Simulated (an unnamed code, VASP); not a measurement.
# Cross-check of H4C2SeSO2 between VASP and the unnamed code, part 2 of 2

Wanted: the spread between two codes on one cell, functional and k mesh. The cell is taken from a series of runs on this material, whose earlier steps may have relaxed, scaled, displaced or heated it; both programs get it as it stands.

VASP 6.6.1 and the unnamed code.

So far. Step 2 (VASP: single point, PBE, spin-orbit coupling): The run ends at a pressure of 0.99 GPa, with forces up to 0.25 eV/Å.

**3. The unnamed code: single point, PBE, spin-orbit coupling**

Level of this step: the unnamed code beside VASP: Kohn-Sham DFT, plane waves, PBE, spin-orbit coupling (unnamed code).

The unnamed code runs on its PAW fully relativistic soft_1 files.

The same cell, functional and mesh now go to the unnamed code, which takes its cutoff from its data sets.

The input, input.yaml:

```yaml
crystal:
  lattice:
    - [5.6201, 0.0, 0.0]
    - [0.0, 5.429, 0.0]
    - [-4.1064155037, 0.0, 7.782155437]
  atoms:
    - { symbol: H, position: [0.9903275064, 0.7473635647, 0.4660418871] }
    - { symbol: H, position: [0.9903275064, 0.2526364353, 0.9660418871] }
    - { symbol: H, position: [0.9526666536, 0.4949916995, 0.3188623577] }
    - { symbol: H, position: [0.9526666536, 0.5050083005, 0.8188623577] }
    - { symbol: H, position: [0.3242621606, 0.9254302466, -0.0008390993] }
    - { symbol: H, position: [0.3242621606, 0.0745697534, 0.4991609007] }
    - { symbol: H, position: [0.4578783155, 0.1133202744, 0.1941292844] }
    - { symbol: H, position: [0.4578783155, 0.8866797256, 0.6941292844] }
    - { symbol: C, position: [0.8719629278, 0.6686019466, 0.3380623345] }
    - { symbol: C, position: [0.8719629278, 0.3313980534, 0.8380623345] }
    - { symbol: C, position: [0.4713629967, 0.9401030733, 0.1349322238] }
    - { symbol: C, position: [0.4713629967, 0.0598969267, 0.6349322238] }
    - { symbol: Se, position: [0.4847737869, 0.6468803937, 0.274117174] }
    - { symbol: Se, position: [0.4847737869, 0.3531196063, 0.774117174] }
    - { symbol: S, position: [0.8080090367, 0.8871242417, 0.1698405285] }
    - { symbol: S, position: [0.8080090367, 0.1128757583, 0.6698405285] }
    - { symbol: O, position: [0.9794800703, 0.1049310127, 0.2322299963] }
    - { symbol: O, position: [0.9794800703, 0.8950689873, 0.7322299963] }
    - { symbol: O, position: [0.8018265455, 0.7599013105, 0.0217933131] }
    - { symbol: O, position: [0.8018265455, 0.2400986895, 0.5217933131] }
kpoints:
  mp_grid: { grid: [6, 4, 4] }
  band_path:
    path:
      - [0.0, 0.0, 0.0]
      - [0.0, 0.5, 0.0]
      - [0.0, 0.5, 0.5]
      - [0.0, 0.0, 0.5]
      - [-0.5, 0.0, 0.5]
      - [-0.5, 0.5, 0.5]
      - [-0.5, 0.5, 0.0]
      - [-0.5, 0.0, 0.0]
      - [-0.5, 0.45, 0.0]
    npoints: 1
hamiltonian:
  xc: pbe
  pseudopotentials: { kind: paw_fr, paw: { folder: soft_1 } }
scf:
  occupations: { method: fixed }
  n_extra_bands: 20
magnetization:
  noncollinear: true
  spin_orbit: true
output:
  eigenvalues: true
  forces: true
  stress: true
```

On the command line:

```
> dft run input.yaml --threads 2 --pin off --max-ram 92160MiB --backend cuda --events-out ev --progress --plain --runs-dir out --devices 1 --max-vram 13GiB
```

Numbers of over 12 decimals in the logs are rounded to 6 here.

Log:

```text
scf.n_extra_bands = 20 over 92 filled bands (N_el = 92.0): the run solves 112 bands
GPUs: using 1 of 1 available (devices: 1).
Engine: dft, x86_64-unknown-linux-gnu
Pseudopotentials: kind: paw_fr
Pseudopotential: H, paw, valence charge 1, recommended cutoff 420 eV (normal), soft_1/H.paw
Pseudopotential: C, paw, valence charge 4, recommended cutoff 420 eV (normal), soft_1/C.paw
Pseudopotential: Se, paw, valence charge 16, recommended cutoff 420 eV (normal), soft_1/Se.paw
Pseudopotential: S, paw, valence charge 6, recommended cutoff 420 eV (normal), soft_1/S.paw
Pseudopotential: O, paw, valence charge 6, recommended cutoff 420 eV (normal), soft_1/O.paw
Functional definition: PBE
  parameter kappa = 0.804
  parameter beta = 0.066725
  exchange = pbe_x(kappa = kappa, mu = beta*pi^2/3)
  correlation = pbe_c(beta = beta)
non-collinear run that drives no moment, with spin-orbit: no starting moment large enough to seed its density (crystal.atoms[].spin), no starting occupations that ask for one, no magnetisation constraint and no magnetic field, so the semilocal B_xc is pinned to zero
device memory: the entry about to start is reckoned to put 6.2 GiB on a device that reports 39.5 GiB free (of which the cap on the GPU budget leaves the run 13.0 GiB)
GPU FFT provider: cuFFT
GPU libraries: cuBLAS 13.8.2, cuFFT 12.4.0, cuSOLVER 12.3.4
Crystal: 20 atoms, lattice volume = 237.445 Å³
Basis set: ecut = 420 eV, 4629 PW (Γ), exchange–correlation on 80×80×120 points (8 copies of the dense FFT grid, shifted against one another)
Bands: 112, of which v1, the nominal top of the filled ones, is band 92 counted from 1 (91 counted from 0)
Symmetry: 2 space group operations + 2 with time reversal
Magnetic group: BNS 7.25 (UNI 32), of the structure as read, at distance tolerance 6.2e-5 Å
k-points: 42 of 96 (time reversal used)
Projection manifold: j_resolved (fully-relativistic pseudo-atomic orbitals)
Non-local potential: H, projectors of the file, resolved by j, l = 0: 2, l = 1: 2
Non-local potential: C, projectors of the file, resolved by j, l = 0: 2, l = 1: 4, l = 2: 2
Non-local potential: Se, projectors of the file, resolved by j, l = 0: 2, l = 1: 4, l = 2: 6, l = 3: 2
Non-local potential: S, projectors of the file, resolved by j, l = 0: 2, l = 1: 4, l = 2: 2
Non-local potential: O, projectors of the file, resolved by j, l = 0: 2, l = 1: 4, l = 2: 2
PAW form: soft (Blöchl's): semilocal exchange-correlation on the pseudo side does not see the compensation charge
PAW one-centre angular grid: H, 110 points (default); XC on 64 Gauss nodes
PAW one-centre angular grid: C, 110 points (default); XC on 64 Gauss nodes
PAW one-centre angular grid: Se, 590 points (default); XC on 96 Gauss nodes
PAW one-centre angular grid: S, 110 points (default); XC on 64 Gauss nodes
PAW one-centre angular grid: O, 110 points (default); XC on 64 Gauss nodes
Initial density: superposition of atomic densities (chi_scale 0.1, normalization cell, long waves kept (reshape's long-wave potential 0.22 eV rms))
Initial wavefunctions: pseudopotential atomic-orbital guess
GPU buffer pool allocated for 96000 grid points (all kernels)
GPU transforms: local potential and band sums: pruned to the plane-wave sphere, on 40×40×60
Functional: x = pbe(κ = 0.804, μ = 0.219515), c = pbe(β = 0.066725)
SCF iter   1: F=—  HF=-16150.339449 eV  |F-HF|=—  |Δ(HF+E_count)|=         —  Δρ=1.12e-1  dr2=3.66e1  dr2_m=0.00e0 (ungated)  ethr=3.10e-3  |M|=0.00e0 ∫|m|=0.00e0 μB  |m|>n=0.0e0 m-floor=0.0e0 τ_xc=0.0e0  β_m=0.30  ⟨swp⟩=4.6  Hψ=21638  notcnv=0  defer=659
preconditioner: auto → Resta (q_TF=auto, 2.329 Å⁻¹)  ε∞=3.5  [insulator: Δε(μ)=3.340 eV  Ē_g=13.030 eV  n_scr=46 (ndim 8)  ℏωp=20.4 eV  f_vac=0.033  ε∞_Penn≈3.5]
spin=Noncollinear: Resta preconditioning applied to the charge; magnetization (m_x, m_y, m_z) channels mix plain (no charge-response kernel on spin).
SCF iter   2: F=—  HF=-16142.671234 eV  |F-HF|=—  |Δ(HF+E_count)|=    7.67e0  Δρ=6.75e-2  dr2=1.20e1  dr2_m=0.00e0 (ungated)  ethr=3.10e-3  |M|=0.00e0 ∫|m|=0.00e0 μB  |m|>n=0.0e0 m-floor=0.0e0 τ_xc=0.0e0  β_m=0.48  ⟨swp⟩=3.0  Hψ=8727  notcnv=0  defer=555
SCF iter   3: F=—  HF=-16138.984964 eV  |F-HF|=—  |Δ(HF+E_count)|=    3.69e0  Δρ=1.98e-2  dr2=7.63e-1  dr2_m=0.00e0 (ungated)  ethr=3.10e-3  |M|=0.00e0 ∫|m|=0.00e0 μB  |m|>n=0.0e0 m-floor=0.0e0 τ_xc=0.0e0  β_m=0.63  ⟨swp⟩=3.0  Hψ=8754  notcnv=0  defer=551
SCF iter   4: F=—  HF=-16138.787701 eV  |F-HF|=—  |Δ(HF+E_count)|=   1.97e-1  Δρ=4.70e-3  dr2=4.80e-2  dr2_m=0.00e0 (ungated)  ethr=8.30e-4  |M|=0.00e0 ∫|m|=0.00e0 μB  |m|>n=0.0e0 m-floor=0.0e0 τ_xc=0.0e0  β_m=0.65  ⟨swp⟩=3.9  Hψ=9509  notcnv=0  defer=668
SCF iter   5: F=—  HF=-16138.792582 eV  |F-HF|=—  |Δ(HF+E_count)|=   4.88e-3  Δρ=2.06e-3  dr2=8.89e-3  dr2_m=0.00e0 (ungated)  ethr=5.22e-5  |M|=0.00e0 ∫|m|=0.00e0 μB  |m|>n=0.0e0 m-floor=0.0e0 τ_xc=0.0e0  β_m=0.70  ⟨swp⟩=2.1  Hψ=8231  notcnv=0  defer=672
[...]
SCF iter  11: F=-16138.798488 eV  HF=-16138.798488 eV  |F-HF|=7.44e-8  |Δ(HF+E_count)|=   8.21e-7  Δρ=3.87e-6  dr2=4.82e-8  dr2_m=0.00e0 (ungated)  ethr=1.09e-10  |M|=0.00e0 ∫|m|=0.00e0 μB  |m|>n=0.0e0 m-floor=0.0e0 τ_xc=0.0e0  ⟨swp⟩=16.3  Hψ=30639  notcnv=0
SCF 1 converged in 11 iterations: F = -16138.798488 eV  dr2 = 4.82e-8
  greatest PAW one-centre occupation: 0.999 electrons in one spin orbital (limit 2), on the Se atom at site 13 (counted from 0), in its partial waves of l = 2
device memory: the entry about to start is reckoned to put 3.1 GiB on a device that reports 43.2 GiB free (of which the cap on the GPU budget leaves the run 13.0 GiB)
NSCF: frozen V_eff on 9 k-points
SCF converged after 11 iterations
Magnetization: |M| = 0.0000 μB,  M = (+0.0000, +0.0000, +0.0000) μB
Absolute magnetization: 0.0000 μB (∫|m|)
  site 0: m = (+0.0000, +0.0000, +0.0000) μB, |m| = 0.0000 μB  (R = 0.45 Å)
  site 1: m = (+0.0000, +0.0000, +0.0000) μB, |m| = 0.0000 μB  (R = 0.45 Å)
  site 2: m = (+0.0000, +0.0000, +0.0000) μB, |m| = 0.0000 μB  (R = 0.45 Å)
  site 3: m = (+0.0000, +0.0000, +0.0000) μB, |m| = 0.0000 μB  (R = 0.45 Å)
  site 4: m = (+0.0000, +0.0000, +0.0000) μB, |m| = 0.0000 μB  (R = 0.45 Å)
  site 5: m = (+0.0000, +0.0000, +0.0000) μB, |m| = 0.0000 μB  (R = 0.45 Å)
  site 6: m = (+0.0000, +0.0000, +0.0000) μB, |m| = 0.0000 μB  (R = 0.45 Å)
  site 7: m = (+0.0000, +0.0000, +0.0000) μB, |m| = 0.0000 μB  (R = 0.45 Å)
  site 8: m = (+0.0000, +0.0000, +0.0000) μB, |m| = 0.0000 μB  (R = 0.45 Å)
  site 9: m = (+0.0000, +0.0000, +0.0000) μB, |m| = 0.0000 μB  (R = 0.45 Å)
  site 10: m = (+0.0000, +0.0000, +0.0000) μB, |m| = 0.0000 μB  (R = 0.45 Å)
  site 11: m = (+0.0000, +0.0000, +0.0000) μB, |m| = 0.0000 μB  (R = 0.45 Å)
  site 12: m = (+0.0000, +0.0000, +0.0000) μB, |m| = 0.0000 μB  (R = 0.82 Å)
  site 13: m = (+0.0000, +0.0000, +0.0000) μB, |m| = 0.0000 μB  (R = 0.82 Å)
  site 14: m = (+0.0000, +0.0000, +0.0000) μB, |m| = 0.0000 μB  (R = 0.60 Å)
  site 15: m = (+0.0000, +0.0000, +0.0000) μB, |m| = 0.0000 μB  (R = 0.60 Å)
  site 16: m = (+0.0000, +0.0000, +0.0000) μB, |m| = 0.0000 μB  (R = 0.60 Å)
  site 17: m = (+0.0000, +0.0000, +0.0000) μB, |m| = 0.0000 μB  (R = 0.60 Å)
  site 18: m = (+0.0000, +0.0000, +0.0000) μB, |m| = 0.0000 μB  (R = 0.60 Å)
  site 19: m = (+0.0000, +0.0000, +0.0000) μB, |m| = 0.0000 μB  (R = 0.60 Å)
Free energy (F): -16138.798488 eV
Harris-Foulkes:  -16138.798488 eV  (|F-HF|=7.44e-8)
Internal energy: -16138.798488 eV  (E = F + TS)
E sigma→0 (E₀):  -16138.798488 eV
Fermi energy:    2.907333 eV
--- Per-component energies (eV) ---
  E_band       = -1248.597898
  E_kinetic    = 1584.328789
  E_local      = -9795.342928  (includes V_loc(G=0)·N_el)
  E_nonlocal   = -333.367098
  E_hartree    = 4470.042934
  E_xc         = -894.312459
  E_vxc        = -1035.824796  (∫ρ·V_xc dr)
  E_paw        = -6534.831465  (= ΣΔE_a)
  E_vpaw       = -608.474276  (= ΣTr[D̂ρ^β])
  E_aug_tail   = -0.006007  (compensation charges beyond the density's cutoff)
  E_ewald      = -4635.310255
  E_smearing   = -0.000000  (= −TS)
  E_closure    = 0.000000  (closes the sum)
  Σ components = -16138.798488   (vs F -16138.798488, Δ=0.00e0)
--- Forces (eV/Å), atoms counted from 1 ---
  atom   1  H      0.00056215     0.00106912    -0.00091913
  atom   2  H      0.00056215    -0.00106912    -0.00091913
  atom   3  H      0.00012728     0.00091680    -0.00120640
  atom   4  H      0.00012728    -0.00091680    -0.00120640
  atom   5  H      0.00082829     0.00076424     0.00016860
  atom   6  H      0.00082829    -0.00076424     0.00016860
  atom   7  H      0.00160872    -0.00026155    -0.00010592
  atom   8  H      0.00160872     0.00026155    -0.00010592
  atom   9  C      0.00773508     0.00126066     0.00215505
  atom  10  C      0.00773508    -0.00126066     0.00215505
  atom  11  C     -0.00068839     0.00881632    -0.00435859
  atom  12  C     -0.00068839    -0.00881632    -0.00435859
  atom  13  Se    -0.00864538    -0.00556947     0.00302060
  atom  14  Se    -0.00864538     0.00556947     0.00302060
  atom  15  S     -0.00409860    -0.00232327     0.00147672
  atom  16  S     -0.00409860     0.00232327     0.00147672
  atom  17  O      0.00125326     0.00202391    -0.00071468
  atom  18  O      0.00125326    -0.00202391    -0.00071468
  atom  19  O      0.00148235     0.00309982     0.00045979
  atom  20  O      0.00148235    -0.00309982     0.00045979
  max |Σ_I F_I| component: 3.30e-4 eV/Å
--- Stress (GPa, compression-positive) ---
        1.677343      -0.000000      -0.137355
       -0.000000       1.408803       0.000000
       -0.137358       0.000000       1.486323
  P = ⅓ Tr σ = 1.5242 GPa (15.242 kbar)
--- Band table (eV; the first three rows and the last of 42) ---
  k-point 0: bands = [... 88 lower, 2.2901, 2.2901, 2.3511, 2.3511, 6.5876, 6.5876, 6.8498, 6.8498, ... 16 higher]
  k-point 1: bands = [... 88 lower, 2.3134, 2.3244, 2.3542, 2.3625, 6.5662, 6.5767, 6.7256, 6.7477, ... 16 higher]
  k-point 2: bands = [... 88 lower, 2.3497, 2.3497, 2.3635, 2.3635, 6.5867, 6.5867, 6.6070, 6.6070, ... 16 higher]
  k-point 41: bands = [... 88 lower, 2.6498, 2.6498, 2.6536, 2.6536, 6.1070, 6.1070, 6.1407, 6.1407, ... 16 higher]
```

The job ended after 20 s (1 × NVIDIA H100 80GB HBM3 (shared by up to 6 runs) with 2 threads of AMD EPYC 7R13 (Zen 3), shared host; peak memory 1.2 GiB).

**4. Differences**

Known differences besides the potentials themselves: spin-orbit coupling enters by fully relativistic files in the unnamed code and inside the spheres in VASP; fixed occupations in the unnamed code, narrow Gaussian smearing in VASP; the data sets hold 92 valence electrons in the unnamed code (on its PAW fully relativistic soft_1 files) and 72 in VASP; the cutoff is 420 eV in the unnamed code and 600 eV in VASP. Total energies have different zeros and are not compared.

The two programs side by side:

```csv
quantity,unnamed code,VASP,difference
pressure (GPa),1.52,0.99,+0.53
gap on the k mesh (eV),2.988,2.990,-0.002
```

Forces on 7 of the 20 atoms, those with the largest forces and the largest differences (eV/Å; atoms numbered as in POSCAR):

```csv
atom,"unnamed code x, y, z","VASP x, y, z"
Se14,"-0.009, 0.006, 0.003","-0.053, 0.041, 0.014"
S15,"-0.004, -0.002, 0.001","0.173, 0.066, -0.089"
S16,"-0.004, 0.002, 0.001","0.173, -0.066, -0.089"
O17,"0.001, 0.002, -0.001","-0.112, -0.201, -0.089"
O18,"0.001, -0.002, -0.001","-0.112, 0.201, -0.089"
O19,"0.001, 0.003, 0.000","-0.093, 0.125, 0.197"
O20,"0.001, -0.003, 0.000","-0.093, -0.125, 0.197"
```

The forces differ by 77 meV/Å r.m.s., where the r.m.s. force is 0.003 eV/Å in the unnamed code and 0.077 eV/Å in VASP: the atoms lie near their places of rest in the unnamed code, so a percentage would say little (all taken over all components). A gap on the mesh is an upper bound, since the band edges may lie between its points.

**5. Other set-ups**

Further runs change the set-up of one program: the unnamed code's method, potentials or start, or VASP's data sets, cutoff or form of LDA. The table gives the unnamed code less VASP for each quantity, since a change that brings one quantity closer may part another.

```csv
run,r.m.s. force difference (meV/Å),pressure (GPa),gap on the k mesh (eV)
as above,77,0.53,-0.0020
"VASP with the data sets H, C, Se_sv_GW, S and O and a cutoff of 620 eV",76,0.98,1.4e-4
```

**6. Summary of results**

| Property | Result |
| --- | --- |
| r.m.s. force difference (single point, PBE, spin-orbit coupling) | 77 meV/Å |
| difference in pressure (single point, PBE, spin-orbit coupling) | 0.53 GPa |

The r.m.s. force difference is 77 meV/Å (single point, PBE, spin-orbit coupling), beyond the 12 meV/Å picked in this series as the mark of a large difference. The data sets hold unlike numbers of valence electrons (92 in the unnamed code and 72 in VASP), so part of the differences may come from the potentials. Single point, PBE, spin-orbit coupling, VASP with the data sets H, C, Se_sv_GW, S and O and a cutoff of 620 eV: the difference in pressure goes from 0.53 to 0.98 GPa; the difference in gap on the k mesh goes from -0.0020 to 1.4e-4 eV. Such differences can come from data sets, numerical settings and the points named under the comparisons, not from the functional's error against experiment.

[Lines on the potential files, build, host, timing and source positions are cut from VASP's logs without a mark.]

[Logs are printed without paths, hosts, clocks, repeated set-up lines and the standing remarks that a program may print on its own settings, such as how far it seeks lower states.]

[Hosts, paths, dates, database ids (printed as entryN), source tags and the programs' standing remarks are cut or masked in the printed files.]

[VASP runs that did not converge can be left out without a line of their own.]
